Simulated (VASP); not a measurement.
# Al15N15O (a cell with a defect) in VASP: notebook, part 2 of 2

VASP 6.6.1. Earlier steps stand in the parts before.

## Step 3: Single point, PBE, collinear spin

Contents of INCAR:

```
PREC = Accurate
ENCUT = 520
EDIFF = 1E-7
ISMEAR = 0
SIGMA = 0.01
LREAL = Auto
LASPH = T
NELM = 150
ALGO = Normal
ISIF = 2
LWAVE = F
LCHARG = F
ISPIN = 2
MAGMOM = 0 0 0 0 0 0 0 0 0 0 0 0 0 0 0 0.03 0.03 0.05 0.55 0.33 0.01 0.06 0 0.36 0.01 0.06 0 0.01 0 0 0.01
LORBIT = 11
NUPDOWN = 2.0
GGA = PE
NBANDS = 88
```

Contents of KPOINTS:

```
Automatic mesh
0
Gamma
  1 1 1
  0.25 0.25 0.25
```

Contents of POSCAR:

```
Al15N15O
1.0
    6.2595139128      0.0000000578      0.0000000000
   -3.1297570064      5.4208980350      0.0000000000
    0.0000000000      0.0000000000     10.0348065929
Al O N
15 1 15
Direct
    0.3339123700      0.1683017992      0.2517760653
    0.3369962538      0.1662624986      0.7511146094
    0.1673217816      0.3356418600      1.0004185717
    0.3394946178      0.6696261838      0.2519266011
    0.1714818985      0.8354260642      0.4981343105
    0.3385648802      0.6758112994      0.7479443661
    0.1674906658      0.8345954502      1.0013803471
    0.8319788204      0.1623902144      0.2511249514
    0.6666813708      0.3312279909      0.4981366178
    0.8279957909      0.1650329078      0.7479241854
    0.6678430969      0.3355040977      1.0012595450
    0.8356523230      0.6668119464      0.2488670967
    0.6723335846      0.8280449909      0.5026429269
    0.8362514119      0.6673505938      0.7499191325
    0.6692843441      0.8336600718      0.9985635010
    0.3421019446      0.1605606455      0.4355078901
    0.1686986652      0.3329767867      0.1919601989
    0.3333924846      0.1690216697      0.9410079279
    0.1691380471      0.3353294953      0.7131641186
    0.3604773826      0.7074748495      0.4355281947
    0.1705840247      0.8346176298      0.1902835411
    0.3338025572      0.6706717197      0.9394790527
    0.1701864441      0.8372068129      0.6875606974
    0.7918554301      0.1394290852      0.4347417525
    0.6675407678      0.3320620667      0.1900639470
    0.8320667517      0.1694248910      0.9393481059
    0.6663166284      0.3331140323      0.6874519781
    0.8374463185      0.6648825370      0.4391098872
    0.6712807706      0.8302606451      0.1859020779
    0.8350366416      0.6680176350      0.9388764086
    0.6713684571      0.8323485204      0.6923063384
```

Potentials or basis: VASP PAW PBE potentials, release 64 (Al, O, N).

Started as:

```console
$ cat potpaw_PBE.64/Al/POTCAR potpaw_PBE.64/O/POTCAR potpaw_PBE.64/N/POTCAR > POTCAR
$ mpirun -np 1 vasp_std > vasp.out
```

Wall time 6.7 min (1 thread of Intel Xeon 6975P-C (Granite Rapids), shared host); peak memory 0.7 GiB.

Results (log left out):

| Quantity | Value |
| --- | --- |
| Free energy | -229.5721 eV |
| Pressure | 0.4 GPa |
| Largest force | 0.349 eV/Å |
| Net moment | 2.00 μB per cell |
| Site moments | Al +0.00, -0.01, -0.00 (each value once); O +0.03; N +0.01, +0.04, +0.47, +0.34, +0.00, +0.35 (each value once) μB |
| Valence electrons inside the program's atomic spheres | Al 0.79, 0.82, 0.81, 0.84, 0.80 (each value once); O 5.11; N 3.83, 3.73, 3.78, 3.84, 3.85, 3.77, 3.86 (each value once) |

Forces in eV/Å, atoms in the order of the input:
```
Al   0.072 -0.037 -0.023
Al   0.102 -0.047 -0.028
Al  -0.129  0.056 -0.010
Al   0.057 -0.171 -0.168
Al  -0.223  0.157  0.065
Al   0.097 -0.142  0.065
Al  -0.075  0.070 -0.020
Al   0.167  0.026 -0.115
Al  -0.181  0.068  0.043
Al   0.179  0.000  0.049
Al  -0.083  0.027 -0.027
Al   0.131 -0.078  0.013
Al   0.175 -0.059  0.244
Al   0.127 -0.093  0.008
Al  -0.141  0.084 -0.046
O    0.222 -0.158  0.016
N   -0.185  0.126  0.004
N    0.192 -0.099 -0.007
N   -0.221  0.080 -0.111
N   -0.081 -0.307 -0.022
N   -0.168  0.067  0.044
N    0.146 -0.072  0.002
N   -0.144  0.081  0.026
N    0.205  0.282  0.009
N   -0.138  0.100  0.049
N    0.160 -0.107  0.030
N   -0.153  0.091  0.045
N    0.064 -0.039 -0.032
N   -0.179  0.114  0.052
N    0.169 -0.099  0.011
N   -0.165  0.081 -0.166
```

Stress tensor (GPa, compression positive):
```
 0.04 -1.37  0.08
-1.37 -1.51  0.01
 0.08  0.01  2.60
```

Caveat: the k points lie up to 1.16 Å⁻¹ apart; the total moment is fixed, so each spin has its own Fermi level.

## Step 4: Single point, r2SCAN, collinear spin

Contents of POSCAR:

```
Al15N15O
1.0
    6.2595139128      0.0000000578      0.0000000000
   -3.1297570064      5.4208980350      0.0000000000
    0.0000000000      0.0000000000     10.0348065929
Al O N
15 1 15
Direct
    0.3329489044      0.1674328947      0.2522640483
    0.3287629858      0.1712145452      0.7486265158
    0.1646386221      0.3352905058      0.9978082653
    0.3360141811      0.6666932493      0.2544204824
    0.1691601722      0.8324239610      0.4994491612
    0.3300127074      0.6653614644      0.7467072544
    0.1664139120      0.8351848322      1.0012378065
    0.8330986460      0.1641516219      0.2543819947
    0.6673700406      0.3304449817      0.4994394814
    0.8347143191      0.1700032324      0.7467638751
    0.6647801999      0.3337025371      1.0012861452
    0.8333313203      0.6669881095      0.2503624953
    0.6679116415      0.8318309061      0.5033739751
    0.8324524514      0.6676022840      0.7496320982
    0.6652682571      0.8347849115      0.9990941696
    0.3435809465      0.1566612426      0.4340190909
    0.1680885356      0.3320920350      0.1908152007
    0.3314353459      0.1682107384      0.9413034946
    0.1651022040      0.3350721551      0.7041628206
    0.3536830411      0.7002324325      0.4373866097
    0.1680071529      0.8333513313      0.1908838099
    0.3313139494      0.6719635383      0.9406679992
    0.1672761432      0.8371670773      0.6887553361
    0.7987248822      0.1454107298      0.4371142566
    0.6673001041      0.3328005908      0.1908190491
    0.8279327046      0.1687319961      0.9407675449
    0.6631253365      0.3328582824      0.6887963275
    0.8338895937      0.6660061551      0.4399942314
    0.6692348870      0.8308488427      0.1873099690
    0.8318244939      0.6682199118      0.9398842040
    0.6673576731      0.8325804392      0.6936233211
```

Contents of INCAR.step1:

```
PREC = Accurate
ENCUT = 520
ISMEAR = -1
SIGMA = 0.01
LREAL = Auto
LASPH = True
NELM = 150
ISPIN = 2
MAGMOM = 0 0 0 0 0 0 0 0 0 0 0 0 0 0 0 0 0.01 0.01 0.18 0.29 0 0.01 0 0.28 0 0.01 0 0.01 0 0 0
NUPDOWN = 1.0
NELECT = 127.0
NBANDS = 88
GGA = PE
ALGO = Normal
EDIFF = 1E-4
LWAVE = True
LCHARG = False
```

Contents of INCAR.step2:

```
PREC = Accurate
ENCUT = 520
EDIFF = 1E-6
ISMEAR = -1
SIGMA = 0.01
LREAL = Auto
LASPH = True
NELM = 150
ALGO = Normal
ISIF = 2
LWAVE = False
LCHARG = False
ISPIN = 2
MAGMOM = 0 0 0 0 0 0 0 0 0 0 0 0 0 0 0 0 0.01 0.01 0.18 0.29 0 0.01 0 0.28 0 0.01 0 0.01 0 0 0
LORBIT = 11
NUPDOWN = 1.0
METAGGA = R2SCAN
LMIXTAU = True
NELECT = 127.0
NBANDS = 88
ISTART = 1
```

KPOINTS is that of step 3.

Started as:

```console
$ cat potpaw_PBE.64/Al/POTCAR potpaw_PBE.64/O/POTCAR potpaw_PBE.64/N/POTCAR > POTCAR
$ cp INCAR.step1 INCAR
$ mpirun -np 1 vasp_std > vasp.out
$ cp INCAR.step2 INCAR
$ mpirun -np 1 vasp_std > vasp.out
```

It took 14 min on 1 thread of Intel Xeon 6975P-C (Granite Rapids), shared host; peak memory 0.8 GiB.

Results (log left out):

```yaml
Free_energy: -289.5273 eV
Largest_force: 0.500 eV/Å
Net_moment: 1.00 μB per cell
Site_moments: Al +0.00, -0.00, -0.01 (each value once); O +0.00; N +0.01, +0.11, +0.29, +0.00, -0.00 (each value once) μB
Valence_electrons_inside_the_program's_atomic_spheres: Al 0.80, 0.83, 0.82, 0.85 (each value once); O 5.16; N 3.86, 3.88, 3.84, 3.83, 3.89 (each value once)
```

Forces in eV/Å, atoms in the order of the input:
```
Al   0.084 -0.046 -0.003
Al  -0.133  0.089  0.002
Al  -0.113  0.068 -0.202
Al   0.097 -0.044 -0.217
Al  -0.246  0.251  0.168
Al   0.107 -0.380  0.062
Al  -0.059  0.099 -0.072
Al   0.119 -0.069 -0.233
Al  -0.330  0.112  0.175
Al   0.386  0.098  0.059
Al  -0.122 -0.002 -0.090
Al   0.106 -0.043 -0.030
Al   0.171 -0.118  0.331
Al   0.138 -0.078  0.002
Al  -0.172  0.095 -0.055
O    0.411 -0.259 -0.120
N   -0.210  0.110  0.135
N    0.261 -0.126  0.149
N   -0.190  0.097  0.208
N    0.046  0.052 -0.219
N   -0.173  0.063  0.090
N    0.196 -0.046  0.109
N   -0.145  0.049 -0.031
N   -0.016 -0.028 -0.197
N   -0.165  0.078  0.096
N    0.145 -0.150  0.096
N   -0.133  0.087 -0.036
N    0.099 -0.065 -0.083
N   -0.160  0.094  0.102
N    0.181 -0.104  0.032
N   -0.180  0.113 -0.230
```

Caveat: the k points lie up to 1.16 Å⁻¹ apart; the cell carries a net charge on a neutralising background, which shifts energy and pressure; the cell is charged against a uniform background, so pressure and absolute levels hang on convention; the PAW data sets were made with another functional, which shifts forces and pressure a little; the total moment is fixed, so each spin has its own Fermi level.
